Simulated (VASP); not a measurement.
A run of VASP 6.6.1 is set up as follows.

File INCAR:

```
SYSTEM = YCo2
PREC = Accurate ; ENCUT = 520
EDIFF = 1E-6 ; ISMEAR = 0
SIGMA = 0.1 ; LREAL = .FALSE.
LASPH = .TRUE. ; NELM = 150
ALGO = Normal ; ISIF = 2
LWAVE = .FALSE. ; LCHARG = .FALSE.
ISPIN = 2 ; MAGMOM = -0.16 -0.16 1.14 1.14 1.14 1.14
LORBIT = 11 ; LMAXMIX = 4
GGA = PS ; NBANDS = 42
```

Contents of KPOINTS:

```
regular mesh
0
G
  8 8 8
  0 0 0
```

POSCAR

```
YCo2
1.0
    0.0000000000      3.4542019273      3.4542019273
    3.4542019273      0.0000000000      3.4542019273
    3.4542019273      3.4542019273      0.0000000000
Y Co
2 4
Direct
    0.5000000000      0.5000000000      0.5000000000
    0.7500000000      0.7500000000      0.7500000000
    0.1250000000      0.1250000000      0.1250000000
    0.6250000000      0.1250000000      0.1250000000
    0.1250000000      0.1250000000      0.6250000000
    0.1250000000      0.6250000000      0.1250000000
```

Potentials or basis: VASP PAW PBE potentials, release 64 (Y_sv, Co).

The run is started by

```sh
$ cat potpaw_PBE.64/Y_sv/POTCAR potpaw_PBE.64/Co/POTCAR > POTCAR
$ mpirun -np 1 vasp_std > vasp.out
```

Question: Predict the pressure.

Answer: 5.8 GPa.

Question: What does it give for the band gap on the k mesh?

Answer: Zero (filled and empty bands overlap).

Question: Predict the net moment.

Answer: 0.00 μB per cell.

Caveat: the cell stands under pressure; the moments typed at the start vanished in this run; the PAW data sets were made with another functional, which shifts forces and pressure a little.

The PBEsol single point behind this (6 atoms in its input) took 7.5 min (wall time) on one MPI rank of Intel Xeon Platinum 8488C (Sapphire Rapids). The host was shared with other jobs, which can slow a run.
